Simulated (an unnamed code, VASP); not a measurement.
# CaC2 (C2/c) in two plane-wave programs, part 2 of 2

Wanted: the spread between two codes on one cell, functional and k mesh. The cell is taken from a series of runs on this material, whose earlier steps may have relaxed, scaled, displaced or heated it; both programs get it as it stands.

VASP 6.6.1 and the unnamed code.

So far. Step 2 (unnamed code: single point, HSE06): The run ends at a pressure of 1.03 GPa, with forces up to 1.0 eV/Å.

## Step 3: VASP: single point, HSE06

Level of this step: HSE06; plane waves and PAW (Ca_sv, C) (VASP).

The same cell, functional, mesh and smearing now go to VASP, with its own data sets.

Lines of VASP's logs that name or quote its potential files are left out.

The run reads the wave functions of an earlier VASP run, which isn't shown here.

INCAR

```
SYSTEM = CaC2
PREC = Accurate
ENCUT = 520
EDIFF = 1E-06
NELM = 100
ISMEAR = -1
SIGMA = 0.01
LREAL = .FALSE.
ALGO = Normal
LHFCALC = .TRUE.
AEXX = 0.25
GGA = PE
HFSCREEN = 0.208
LASPH = .TRUE.
NBANDS = 24
PRECFOCK = Fast
LORBIT = 11
LWAVE = .FALSE.
LCHARG = .FALSE.
KPAR = 8
ISIF = 2
```

POSCAR

```
CaC2
1.0
    3.2586195443     -2.0405999403      0.0341213632
    3.2586195443      2.0405999403      0.0341213632
   -2.0989219891      0.0000000000      6.9891230596
Ca C
2 4
Direct
    0.1716458158      0.8283541842      0.7500000000
    0.8283541842      0.1716458158      0.2500000000
    0.4247982604      0.1450179382      0.5609055735
    0.8549820618      0.5752017396      0.9390944265
    0.1450179382      0.4247982604      0.0609055735
    0.5752017396      0.8549820618      0.4390944265
```

KPOINTS

```
Automatic mesh
0
Gamma
6 6 3
0 0 0
```

Potentials, in the order of the species: Ca_sv and C (PBE family, release 64).

Run with:

```sh
> mpirun -np 8 vasp_std
```

Numbers of over 12 decimals in the logs are rounded to 6 here.

Log:

```text
[banner, memory and clock lines left out]
running    8 mpi-ranks, on    1 nodes
 distrk:  each k-point on    1 cores,    8 groups
 distr:  one band on    1 cores,    1 groups

 POSCAR found type information on POSCAR CaC
 POSCAR found :  2 types and       6 ions
|                                                                             |
|           W    W    AA    RRRRR   N    N  II  N    N   GGGG   !!!           |
|           W    W   A  A   R    R  NN   N  II  NN   N  G    G  !!!           |
|           W    W  A    A  R    R  N N  N  II  N N  N  G       !!!           |
|           W WW W  AAAAAA  RRRRR   N  N N  II  N  N N  G  GGG   !            |
|           WW  WW  A    A  R   R   N   NN  II  N   NN  G    G                |
|           W    W  A    A  R    R  N    N  II  N    N   GGGG   !!!           |
|                                                                             |
|     For optimal performance we recommend to set                             |
|       NCORE = 2 up to number-of-cores-per-socket                            |
|     NCORE specifies how many cores store one orbital (NPAR=cpu/NCORE).      |
|     This setting can greatly improve the performance of VASP for DFT.       |
|     The default, NCORE=1 might be grossly inefficient on modern             |
|     multi-core architectures or massively parallel machines. Do your        |
|     Unfortunately you need to use the default for GW and RPA                |
|     calculations (for HF NCORE is supported but not extensively tested      |
|     yet).                                                                   |
|                                                                             |

 LDA part: xc-table for (Slater+PW92), standard interpolation
 found WAVECAR, reading the header
 POSCAR, INCAR and KPOINTS ok, starting setup
 FFT: planning ... GRIDC
 FFT: planning ... GRID_SOFT
 FFT: planning ... GRID
 reading WAVECAR
 the WAVECAR file was read successfully
 initial charge from wavefunction
 entering main loop
       N       E                     dE             d eps       ncg     rms          rms(c)
DAV:   1    -0.460207952834E+02   -0.46021E+02   -0.10278E+00  1768   0.598E+00    0.859E-01
DAV:   2    -0.460314201816E+02   -0.10625E-01   -0.45499E-02  2184   0.130E+00    0.560E-01
DAV:   3    -0.460297305780E+02    0.16896E-02   -0.28826E-03  2360   0.424E-01    0.329E-01
DAV:   4    -0.460289689833E+02    0.76159E-03   -0.79300E-04  2424   0.218E-01    0.184E-01
DAV:   5    -0.460287445596E+02    0.22442E-03   -0.25221E-04  2896   0.103E-01    0.102E-01
DAV:   6    -0.460286755722E+02    0.68987E-04   -0.68117E-05  2800   0.484E-02    0.576E-02
DAV:   7    -0.460286530243E+02    0.22548E-04   -0.15341E-05  1992   0.233E-02    0.324E-02
DAV:   8    -0.460286461712E+02    0.68530E-05   -0.51828E-06  1960   0.148E-02    0.183E-02
DAV:   9    -0.460286443865E+02    0.17847E-05   -0.14132E-06  1480   0.901E-03    0.106E-02
DAV:  10    -0.460286441075E+02    0.27902E-06   -0.78358E-07  1480   0.610E-03
   1 F= -.46028644E+02 E0= -.46028644E+02  d E =-.215256E-11
```

Parts of OUTCAR (step 3):

```text
ion  position               nearest neighbor table
   1  0.172  0.828  0.750-   4 2.54   3 2.54   4 2.61   3 2.61
   2  0.828  0.172  0.250-   6 2.54   5 2.54   6 2.61   5 2.61
   3  0.425  0.145  0.561-   6 1.26   1 2.54   1 2.61
   4  0.855  0.575  0.939-   5 1.26   1 2.54   1 2.61
   5  0.145  0.425  0.061-   4 1.26   2 2.54   2 2.61
   6  0.575  0.855  0.439-   3 1.26   2 2.54   2 2.61

  LATTYP: Found a base centered monoclinic cell.
 ALAT       =     6.5175963673
 B/A-ratio  =     0.6261817472
 C/A-ratio  =     1.1196592212
 COS(beta)  =    -0.2775787203

 Subroutine GETGRP returns: Found  4 space group operations
 (whereof  2 operations were pure point group operations)

The static configuration has the point symmetry S_2 .
 The point group associated with its full space group is C_2h.

 Found     34 irreducible k-points:

   k-points           NKPTS =     34   k-points in BZ     NKDIM =    108   number of bands    NBANDS=     24

   dimension x,y,z NGX =    30 NGY =   30 NGZ =   54
   dimension x,y,z NGXF=    60 NGYF=   60 NGZF=  108

   ENCUT  =  520.0 eV  38.22 Ry    6.18 a.u.   7.15  7.15 13.57*2*pi/ulx,y,z

   NELECT =      36.0000    total number of electrons

 k-points in reciprocal lattice and weights: Automatic mesh
   0.00000000  0.00000000  0.00000000       0.009
   0.16666667 -0.00000000  0.00000000       0.037
   0.33333333 -0.00000000  0.00000000       0.037
   0.50000000  0.00000000  0.00000000       0.019
   0.16666667  0.16666667  0.00000000       0.019
   0.33333333  0.16666667  0.00000000       0.037
   0.50000000  0.16666667  0.00000000       0.037
  -0.33333333  0.16666667 -0.00000000       0.037
  -0.16666667  0.16666667  0.00000000       0.019
[...]
-0.16666667 -0.33333333  0.33333333       0.037
  -0.16666667 -0.16666667  0.33333333       0.019

  exchange ACFDT corr.  =         0.00000000  see jH, gK, PRB 81, 115126

 average (electrostatic) potential at core
       1 -41.0741       2 -41.0741       3 -47.0231       4 -47.0231       5 -47.0231
       6 -47.0231

 E-fermi :   0.4276

 k-point     1 :       0.0000    0.0000    0.0000
  band No.  band energies     occupation
    ...
     14      -0.6662      2.00000
     15      -0.4044      2.00000
     16      -0.3610      2.00000
     17      -0.3447      2.00000
     18       0.2006      2.00000
     19       4.8721      0.00000
     20       5.7415      0.00000
     21       6.1909      0.00000
     22       6.7714      0.00000
     23       7.8751      0.00000
    ...

 k-point     2 :       0.1667   -0.0000    0.0000
  band No.  band energies     occupation
    ...
     14      -0.7909      2.00000
     15      -0.5787      2.00000
     16      -0.3528      2.00000
     17      -0.0991      2.00000
     18       0.0377      2.00000
     19       5.4692      0.00000
     20       5.7040      0.00000
     21       6.3823      0.00000
     22       6.7777      0.00000
     23       7.9774      0.00000
    ...

 k-point     3 :       0.3333   -0.0000    0.0000
  band No.  band energies     occupation
    ...
     14      -1.2641      2.00000
     15      -0.7381      2.00000
     16      -0.4179      2.00000
     17      -0.1311      2.00000
     18       0.0807      2.00000
     19       5.2154      0.00000
     20       6.3281      0.00000
     21       6.9543      0.00000
     22       7.2946      0.00000
     23       8.0601      0.00000
    ...

  Total        1.6016484      0.5798431      0.4428484      0.0000000      0.0000000     -0.1662199
  in kB       27.5213680      9.9635322      7.6095313      0.0000000      0.0000000     -2.8561823
  external PRESSURE =      15.0314771 kB  Pullay stress =       0.0000000 kB

  energy-cutoff  :      520.00
  volume of cell :       93.24
      direct lattice vectors                 reciprocal lattice vectors
     3.258619544 -2.040599940  0.034121363     0.152958214 -0.245025980  0.045935285
     3.258619544  2.040599940  0.034121363     0.152958214  0.245025980  0.045935285
    -2.098921989  0.000000000  6.989123060    -0.001493504  0.000000000  0.142630948

 POSITION                                       TOTAL-FORCE (eV/Angst)
 -----------------------------------------------------------------------------------
      1.68443      1.34008      5.27596         0.000000     -0.003407      0.000000
      2.73389     -1.34008      1.78140         0.000000      0.003407      0.000000
      0.67952     -0.57092      3.93968        -0.109792     -0.611171     -0.628390
      2.68934     -0.57092      6.61225         0.109792     -0.611171      0.628390
      1.72898      0.57092      0.44512        -0.109792      0.611171     -0.628390
      3.73880      0.57092      3.11768         0.109792      0.611171      0.628390
 -----------------------------------------------------------------------------------
    total drift:                                0.000000      0.000000     -0.000000

  FREE ENERGIE OF THE ION-ELECTRON SYSTEM (eV)
  ---------------------------------------------------
  free  energy   TOTEN  =       -46.0286441075 eV

  energy  without entropy=      -46.0286441075  energy(sigma->0) =      -46.02864411

 total charge
# of ion       s       p       d       tot
------------------------------------------
    1        2.029   5.872   0.199   8.099
    2        2.029   5.872   0.199   8.099
    3        0.944   1.596   0.000   2.540
    4        0.944   1.596   0.000   2.540
    5        0.944   1.596   0.000   2.540
    6        0.944   1.596   0.000   2.540
--------------------------------------------------
tot          7.834  18.125   0.397  26.357

[... 3 further parts left out ...]
```

The run ends at a pressure of 1.50 GPa, with forces up to 0.88 eV/Å.

## Step 4: Comparison

Known differences besides the potentials themselves: exact exchange at q = 0 is treated differently, which shows on coarse meshes; VASP keeps PBE cores, the unnamed code makes them for the functional; the cutoff is 420 eV in the unnamed code and 520 eV in VASP; VASP takes a coarser grid for exact exchange (PRECFOCK = Fast). Total energies have different zeros and are not compared.

The two programs side by side:

```tsv
quantity	unnamed code	VASP	difference
pressure (GPa)	1.03	1.50	-0.47
gap on the k mesh (eV)	3.178	3.182	-0.004
```

Forces (eV/Å; atoms numbered as in POSCAR):

```tsv
atom	unnamed code x, y, z	VASP x, y, z
Ca1	0.000, -0.011, 0.000	0.000, -0.003, 0.000
Ca2	0.000, 0.011, 0.000	0.000, 0.003, 0.000
C3	-0.135, -0.719, -0.729	-0.110, -0.611, -0.628
C4	0.135, -0.719, 0.729	0.110, -0.611, 0.628
C5	-0.135, 0.719, -0.729	-0.110, 0.611, -0.628
C6	0.135, 0.719, 0.729	0.110, 0.611, 0.628
```

The forces differ by 70 meV/Å r.m.s., which is 16.9 % of the r.m.s. force of 0.416 eV/Å (both taken over all components). A gap on the mesh is an upper bound, since the band edges may lie between its points.

## Step 5: Results

```json
{"r.m.s. force difference (single point, HSE06)": "17 % of the r.m.s. force"}
```

The r.m.s. force difference is 17 % of the r.m.s. force (single point, HSE06), beyond the 3 % picked in this series as the mark of a large difference. What causes the difference of the single point, HSE06 pair stays open here. Such differences can come from data sets, numerical settings and the points named under the comparisons, not from the functional's error against experiment.

[Lines on the potential files, build, host, timing and source positions are cut from VASP's logs without a mark.]

[Logs are printed without paths, hosts, clocks, repeated set-up lines and the standing remarks that a program may print on its own settings, such as how far it seeks lower states.]

[Hosts, paths, dates, database ids (printed as entryN), source tags and the programs' standing remarks are cut or masked in the printed files.]

[VASP runs that did not converge can be left out without a line of their own.]
